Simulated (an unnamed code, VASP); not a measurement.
## B6P (R-3m) in two plane-wave programs

Wanted: the spread between two codes on one cell, functional and k mesh. The cell is taken from a series of runs on this material, whose earlier steps may have relaxed, scaled, displaced or heated it; both programs get it as it stands.

Program: the unnamed code. Level of theory: plane waves, with VASP 6.6.1 beside it; PBE. Results are calculated unless marked as measured.

**1. The starting structure**

It takes space group R-3m (No. 166, trigonal). The conventional cell has a = 5.979 Å, b = 5.979 Å, c = 11.828 Å, α = 90.00°, β = 90.00°, γ = 120.00°. Nearest to B lie 5 B at 1.75 to 1.80 Å and 1 P at 1.91 Å. Nearest to B lie 6 B at 1.74 to 1.88 Å. Nearest to P lie 3 B at 1.91 Å and 1 P at 2.24 Å. Farther neighbours are not listed.

Coordinates:

```cif
data_structure
_symmetry_space_group_name_H-M 'P 1'
_symmetry_Int_Tables_number 1
_cell_length_a 5.2404
_cell_length_b 5.2404
_cell_length_c 5.2404
_cell_angle_alpha 69.572
_cell_angle_beta 69.572
_cell_angle_gamma 69.572
_cell_volume 122.07
loop_
_atom_site_label
_atom_site_type_symbol
_atom_site_fract_x
_atom_site_fract_y
_atom_site_fract_z
_atom_site_occupancy
B1 B 0.18405 0.71733 0.18405 1
B2 B 0.18405 0.18405 0.71733 1
B3 B 0.71733 0.18405 0.18405 1
B4 B 0.28267 0.81595 0.81595 1
B5 B 0.81595 0.28267 0.81595 1
B6 B 0.81595 0.81595 0.28267 1
B7 B 0.01282 0.32656 0.01282 1
B8 B 0.01282 0.01282 0.32656 1
B9 B 0.32656 0.01282 0.01282 1
B10 B 0.67344 0.98718 0.98718 1
B11 B 0.98718 0.67344 0.98718 1
B12 B 0.98718 0.98718 0.67344 1
P13 P 0.40525 0.40525 0.40525 1
P14 P 0.59475 0.59475 0.59475 1
```

**2. VASP: relaxation of cell and atoms, PBE**

The relaxed volume is the usual yardstick between codes: in a stiff, nearly cubic crystal its relative difference is about their pressure difference at one cell divided by the bulk modulus.

Lines of VASP's logs that name or quote its potential files are left out.

The input, INCAR:

```
SYSTEM = B6P
PREC = Accurate
ENCUT = 500
EDIFF = 1E-07
NELM = 120
ISMEAR = -1
SIGMA = 0.01
LREAL = .FALSE.
ALGO = Normal
GGA = PE
NBANDS = 37
LORBIT = 11
LWAVE = .FALSE.
LCHARG = .FALSE.
ISIF = 3
IBRION = 2
NSW = 80
EDIFFG = -0.005
LASPH = .TRUE.
GGA_COMPAT = .FALSE.
NELMIN = 4
EFERMI = MIDGAP
KPAR = 4
```

The input, POSCAR:

```
B6P
1.0
    2.9896830000      1.7260940000      3.9425520000
   -2.9896830000      1.7260940000      3.9425520000
    0.0000000000     -3.4521890000      3.9425520000
B P
12 2
Direct
    0.1840465875      0.7173268495      0.1840464701
    0.1840465875      0.1840465875      0.7173267321
    0.7173268495      0.1840465875      0.1840464701
    0.2826733853      0.8159536473      0.8159535299
    0.8159536473      0.2826733853      0.8159535299
    0.8159536473      0.8159536473      0.2826732679
    0.0128178203      0.3265598127      0.0128177029
    0.0128178203      0.0128178203      0.3265596953
    0.3265598127      0.0128178203      0.0128177029
    0.6734404221      0.9871824145      0.9871822971
    0.9871824145      0.6734404221      0.9871822971
    0.9871824145      0.9871824145      0.6734403047
    0.4052544213      0.4052544213      0.4052543040
    0.5947458134      0.5947458134      0.5947456961
```

The input, KPOINTS:

```
Automatic mesh
0
Gamma
6 6 6
0 0 0
```

The projector-augmented-wave data sets are B and P (PBE family, release 64).

The run is started by

```sh
mpirun -np 4 vasp_std
```

Numbers of over 12 decimals in the logs are rounded to 6 here.

Log:

```text
[banner, memory and clock lines left out]
running    4 mpi-ranks, on    1 nodes
 distrk:  each k-point on    1 cores,    4 groups
 distr:  one band on    1 cores,    1 groups

 POSCAR found type information on POSCAR B P
 POSCAR found :  2 types and      14 ions
 LDA part: xc-table for (Slater+PW92), standard interpolation
 POSCAR, INCAR and KPOINTS ok, starting setup
 FFT: planning ... GRIDC
 FFT: planning ... GRID_SOFT
 FFT: planning ... GRID
 WAVECAR not read
 entering main loop
       N       E                     dE             d eps       ncg     rms          rms(c)
DAV:   1     0.105605919230E+03    0.10561E+03   -0.20429E+04  2368   0.109E+03
DAV:   2    -0.943805287105E+02   -0.19999E+03   -0.18776E+03  3069   0.212E+02
DAV:   3    -0.102628837146E+03   -0.82483E+01   -0.81704E+01  3104   0.392E+01
DAV:   4    -0.102711329566E+03   -0.82492E-01   -0.82370E-01  3112   0.429E+00
DAV:   5    -0.102712365481E+03   -0.10359E-02   -0.10356E-02  3124   0.468E-01    0.149E+01
DAV:   6    -0.963710640693E+02    0.63413E+01   -0.79207E+00  2864   0.141E+01    0.913E+00
DAV:   7    -0.953709734880E+02    0.10001E+01   -0.39682E+00  3115   0.917E+00    0.304E+00
DAV:   8    -0.953446399677E+02    0.26334E-01   -0.69579E-01  2908   0.390E+00    0.159E+00
DAV:   9    -0.953389173261E+02    0.57226E-02   -0.42615E-02  2880   0.101E+00    0.855E-01
DAV:  10    -0.953404260143E+02   -0.15087E-02   -0.92493E-03  2916   0.432E-01    0.242E-01
DAV:  11    -0.953408400643E+02   -0.41405E-03   -0.12267E-03  3000   0.175E-01    0.393E-02
DAV:  12    -0.953408461685E+02   -0.61042E-05   -0.23353E-04  3074   0.851E-02    0.264E-02
DAV:  13    -0.953408583125E+02   -0.12144E-04   -0.44386E-05  2931   0.340E-02    0.476E-03
DAV:  14    -0.953408583105E+02    0.20323E-08   -0.37687E-06  2964   0.954E-03    0.227E-03
DAV:  15    -0.953408585827E+02   -0.27218E-06   -0.64224E-07  3091   0.402E-03    0.275E-03
DAV:  16    -0.953408584748E+02    0.10789E-06   -0.16072E-07  2076   0.183E-03    0.784E-04
DAV:  17    -0.953408585050E+02   -0.30225E-07   -0.92325E-09  1629   0.456E-04
   1 F= -.95340859E+02 E0= -.95340859E+02  d E =-.953409E+02
[...]
2 F= -.95343065E+02 E0= -.95343065E+02  d E =-.220663E-02
[...]
3 F= -.95344314E+02 E0= -.95344314E+02  d E =-.345550E-02
[...]
4 F= -.95344380E+02 E0= -.95344380E+02  d E =-.664763E-04
[...]
5 F= -.95344426E+02 E0= -.95344426E+02  d E =-.111836E-03
 curvature:  -0.29 expect dE=-0.378E-05 dE for cont linesearch -0.506E-09
 trial: gam= 0.03698 g(F)=  0.127E-04 g(S)=  0.413E-06 ort = 0.846E-06 (trialstep = 0.853E+00)
 search vector abs. value=  0.137E-04
 bond charge predicted
       N       E                     dE             d eps       ncg     rms          rms(c)
DAV:   1    -0.953444298598E+02   -0.39891E-05   -0.24745E-04  2418   0.708E-02    0.802E-03
DAV:   2    -0.953444309361E+02   -0.10763E-05   -0.13687E-05  3035   0.157E-02    0.340E-03
DAV:   3    -0.953444308311E+02    0.10505E-06   -0.17480E-07  2674   0.223E-03    0.175E-03
DAV:   4    -0.953444307486E+02    0.82497E-07   -0.53945E-08  1589   0.117E-03
   6 F= -.95344431E+02 E0= -.95344431E+02  d E =-.491023E-05
 trial-energy change:   -0.000005  1 .order   -0.000005   -0.000011    0.000001
 step:   0.7891(harm=  0.7891)  dis= 0.00038  next Energy=   -95.344431 (dE=-0.519E-05)
 reached required accuracy - stopping structural energy minimisation
```

From OUTCAR (step 2):

```text
ion  position               nearest neighbor table
   1  0.184  0.717  0.184-   6 1.75   4 1.75   9 1.77   8 1.77  11 1.80  13 1.91
   2  0.184  0.184  0.717-   4 1.75   5 1.75   7 1.77   9 1.77  12 1.80  13 1.91
   3  0.717  0.184  0.184-   6 1.75   5 1.75   7 1.77   8 1.77  10 1.80  13 1.91
   4  0.283  0.816  0.816-   2 1.75   1 1.75  11 1.77  12 1.77   9 1.80  14 1.91
   5  0.816  0.283  0.816-   2 1.75   3 1.75  10 1.77  12 1.77   7 1.80  14 1.91
   6  0.816  0.816  0.283-   1 1.75   3 1.75  10 1.77  11 1.77   8 1.80  14 1.91
   7  0.013  0.327  0.013-  11 1.74   3 1.77   2 1.77   5 1.80   9 1.88   8 1.88
   8  0.013  0.013  0.327-  12 1.74   3 1.77   1 1.77   6 1.80   9 1.88   7 1.88
   9  0.327  0.013  0.013-  10 1.74   1 1.77   2 1.77   4 1.80   7 1.88   8 1.88
  10  0.673  0.987  0.987-   9 1.74   5 1.77   6 1.77   3 1.80  11 1.88  12 1.88
  11  0.987  0.673  0.987-   7 1.74   4 1.77   6 1.77   1 1.80  10 1.88  12 1.88
  12  0.987  0.987  0.673-   8 1.74   5 1.77   4 1.77   2 1.80  10 1.88  11 1.88
  13  0.405  0.405  0.405-   2 1.91   1 1.91   3 1.91  14 2.24
  14  0.595  0.595  0.595-   6 1.91   5 1.91   4 1.91  13 2.24

  LATTYP: Found a trigonal (rhomboedric) cell.
 ALAT       =     5.2403550653
 COS(alpha) =     0.3490331822

 Subroutine GETGRP returns: Found 12 space group operations
 (whereof 12 operations were pure point group operations)

The static configuration has the point symmetry D_3d.

 Found     32 irreducible k-points:

   k-points           NKPTS =     32   k-points in BZ     NKDIM =     32   number of bands    NBANDS=     37

   dimension x,y,z NGX =    40 NGY =   40 NGZ =   40
   dimension x,y,z NGXF=    80 NGYF=   80 NGZF=   80

   ENCUT  =  500.0 eV  36.75 Ry    6.06 a.u.   9.55  9.55  9.55*2*pi/ulx,y,z

   NELECT =      46.0000    total number of electrons

 k-points in reciprocal lattice and weights: Automatic mesh
   0.00000000  0.00000000  0.00000000       0.005
   0.16666667  0.00000000  0.00000000       0.028
   0.33333333  0.00000000  0.00000000       0.028
   0.50000000  0.00000000  0.00000000       0.014
   0.16666667  0.16666667  0.00000000       0.028
   0.33333333  0.16666667  0.00000000       0.056
   0.50000000  0.16666667  0.00000000       0.056
  -0.33333333  0.16666667 -0.00000000       0.056
  -0.16666667  0.16666667  0.00000000       0.028
[...]
-0.33333333  0.50000000  0.33333333       0.028
   0.50000000  0.50000000  0.50000000       0.005

 average (electrostatic) potential at core
       1 -26.0541       2 -26.0542       3 -26.0541       4 -26.0541       5 -26.0541
       6 -26.0541       7 -25.6952       8 -25.6952       9 -25.6952      10 -25.6952
      11 -25.6952      12 -25.6952      13 -82.9148      14 -82.9148

 E-fermi :   6.3014

 k-point     1 :       0.0000    0.0000    0.0000
  band No.  band energies     occupation
    ...
     19       3.6442      2.00000
     20       4.6276      2.00000
     21       4.6276      2.00000
     22       5.0406      2.00000
     23       5.0406      2.00000
     24       9.4419      0.00000
     25       9.5415      0.00000
     26       9.5415      0.00000
     27       9.6738      0.00000
     28      10.5530      0.00000
    ...

 k-point     2 :       0.1667    0.0000    0.0000
  band No.  band energies     occupation
    ...
     19       3.9642      2.00000
     20       4.2202      2.00000
     21       4.4571      2.00000
     22       4.6563      2.00000
     23       5.0582      2.00000
     24       8.9946      0.00000
     25       9.5042      0.00000
     26       9.9421      0.00000
     27       9.9902      0.00000
     28      10.6676      0.00000
    ...

 k-point     3 :       0.3333    0.0000    0.0000
  band No.  band energies     occupation
    ...
     19       3.3118      2.00000
     20       3.3486      2.00000
     21       3.9244      2.00000
     22       4.2508      2.00000
     23       5.0562      2.00000
     24       8.1417      0.00000
     25       9.4062      0.00000
     26       9.5011      0.00000
     27      10.0077      0.00000
     28      11.1490      0.00000
    ...

  Total        0.0039631      0.0039631     -0.0181580      0.0000000      0.0000000      0.0000000
  in kB        0.0516683      0.0516683     -0.2367337      0.0000000      0.0000000      0.0000000
  external PRESSURE =      -0.0444657 kB  Pullay stress =       0.0000000 kB

  energy-cutoff  :      500.00
  volume of cell :      122.89
      direct lattice vectors                 reciprocal lattice vectors
     2.996364904  1.729951798  3.951276854     0.166868861  0.096341779  0.084360924
    -2.996364904  1.729951798  3.951276854    -0.166868861  0.096341779  0.084360924
    -0.000000000 -3.459904600  3.951276855     0.000000000 -0.192683559  0.084360899

 POSITION                                       TOTAL-FORCE (eV/Angst)
 -----------------------------------------------------------------------------------
     -1.59938      0.92340      4.28843        -0.000145      0.000084     -0.000290
     -0.00000     -1.84680      4.28843         0.000000     -0.000167     -0.000290
      1.59938      0.92340      4.28843         0.000145      0.000084     -0.000290
     -1.59938     -0.92340      7.56540        -0.000145     -0.000084      0.000290
      1.59938     -0.92340      7.56540         0.000145     -0.000084      0.000290
     -0.00000      1.84680      7.56540         0.000000      0.000167      0.000290
     -0.93970      0.54254      1.39163         0.000948     -0.000548      0.000336
     -0.00000     -1.08508      1.39163         0.000000      0.001095      0.000336
      0.93970      0.54254      1.39163        -0.000948     -0.000548      0.000336
     -0.93970     -0.54254     10.46220         0.000948      0.000548     -0.000336
      0.93970     -0.54254     10.46220        -0.000948      0.000548     -0.000336
     -0.00000      1.08508     10.46220        -0.000000     -0.001095     -0.000336
     -0.00000     -0.00000      4.80198         0.000000     -0.000000      0.001019
     -0.00000     -0.00000      7.05185         0.000000      0.000000     -0.001019
 -----------------------------------------------------------------------------------
    total drift:                                0.000000     -0.000543     -0.001359

  FREE ENERGIE OF THE ION-ELECTRON SYSTEM (eV)
  ---------------------------------------------------
  free  energy   TOTEN  =       -95.3444307486 eV

  energy  without entropy=      -95.3444307486  energy(sigma->0) =      -95.34443075

 reached required accuracy - stopping structural energy minimisation

 total charge
# of ion       s       p       d       tot
------------------------------------------
    1        0.686   1.398   0.000   2.084
    2        0.686   1.398   0.000   2.084
    3        0.686   1.398   0.000   2.084
    4        0.686   1.398   0.000   2.084
    5        0.686   1.398   0.000   2.084
    6        0.686   1.398   0.000   2.084
    7        0.679   1.303   0.000   1.982
    8        0.679   1.303   0.000   1.982
    9        0.679   1.303   0.000   1.982
   10        0.679   1.303   0.000   1.982
   11        0.679   1.303   0.000   1.982
   12        0.679   1.303   0.000   1.982
   13        0.997   1.588   0.000   2.585
   14        0.997   1.588   0.000   2.585
--------------------------------------------------
tot         10.186  19.381   0.000  29.567

[... 3 further parts left out ...]
```

The run keeps the 12 symmetry operations of its start, so it cannot find a distortion of lower symmetry.

(Continued in part 2 of 2.)

[Lines on the potential files, build, host, timing and source positions are cut from VASP's logs without a mark.]

[Logs are printed without paths, hosts, clocks, repeated set-up lines and the standing remarks that a program may print on its own settings, such as how far it seeks lower states.]

[Hosts, paths, dates, database ids (printed as entryN), source tags and the programs' standing remarks are cut or masked in the printed files.]

[VASP runs that did not converge can be left out without a line of their own.]
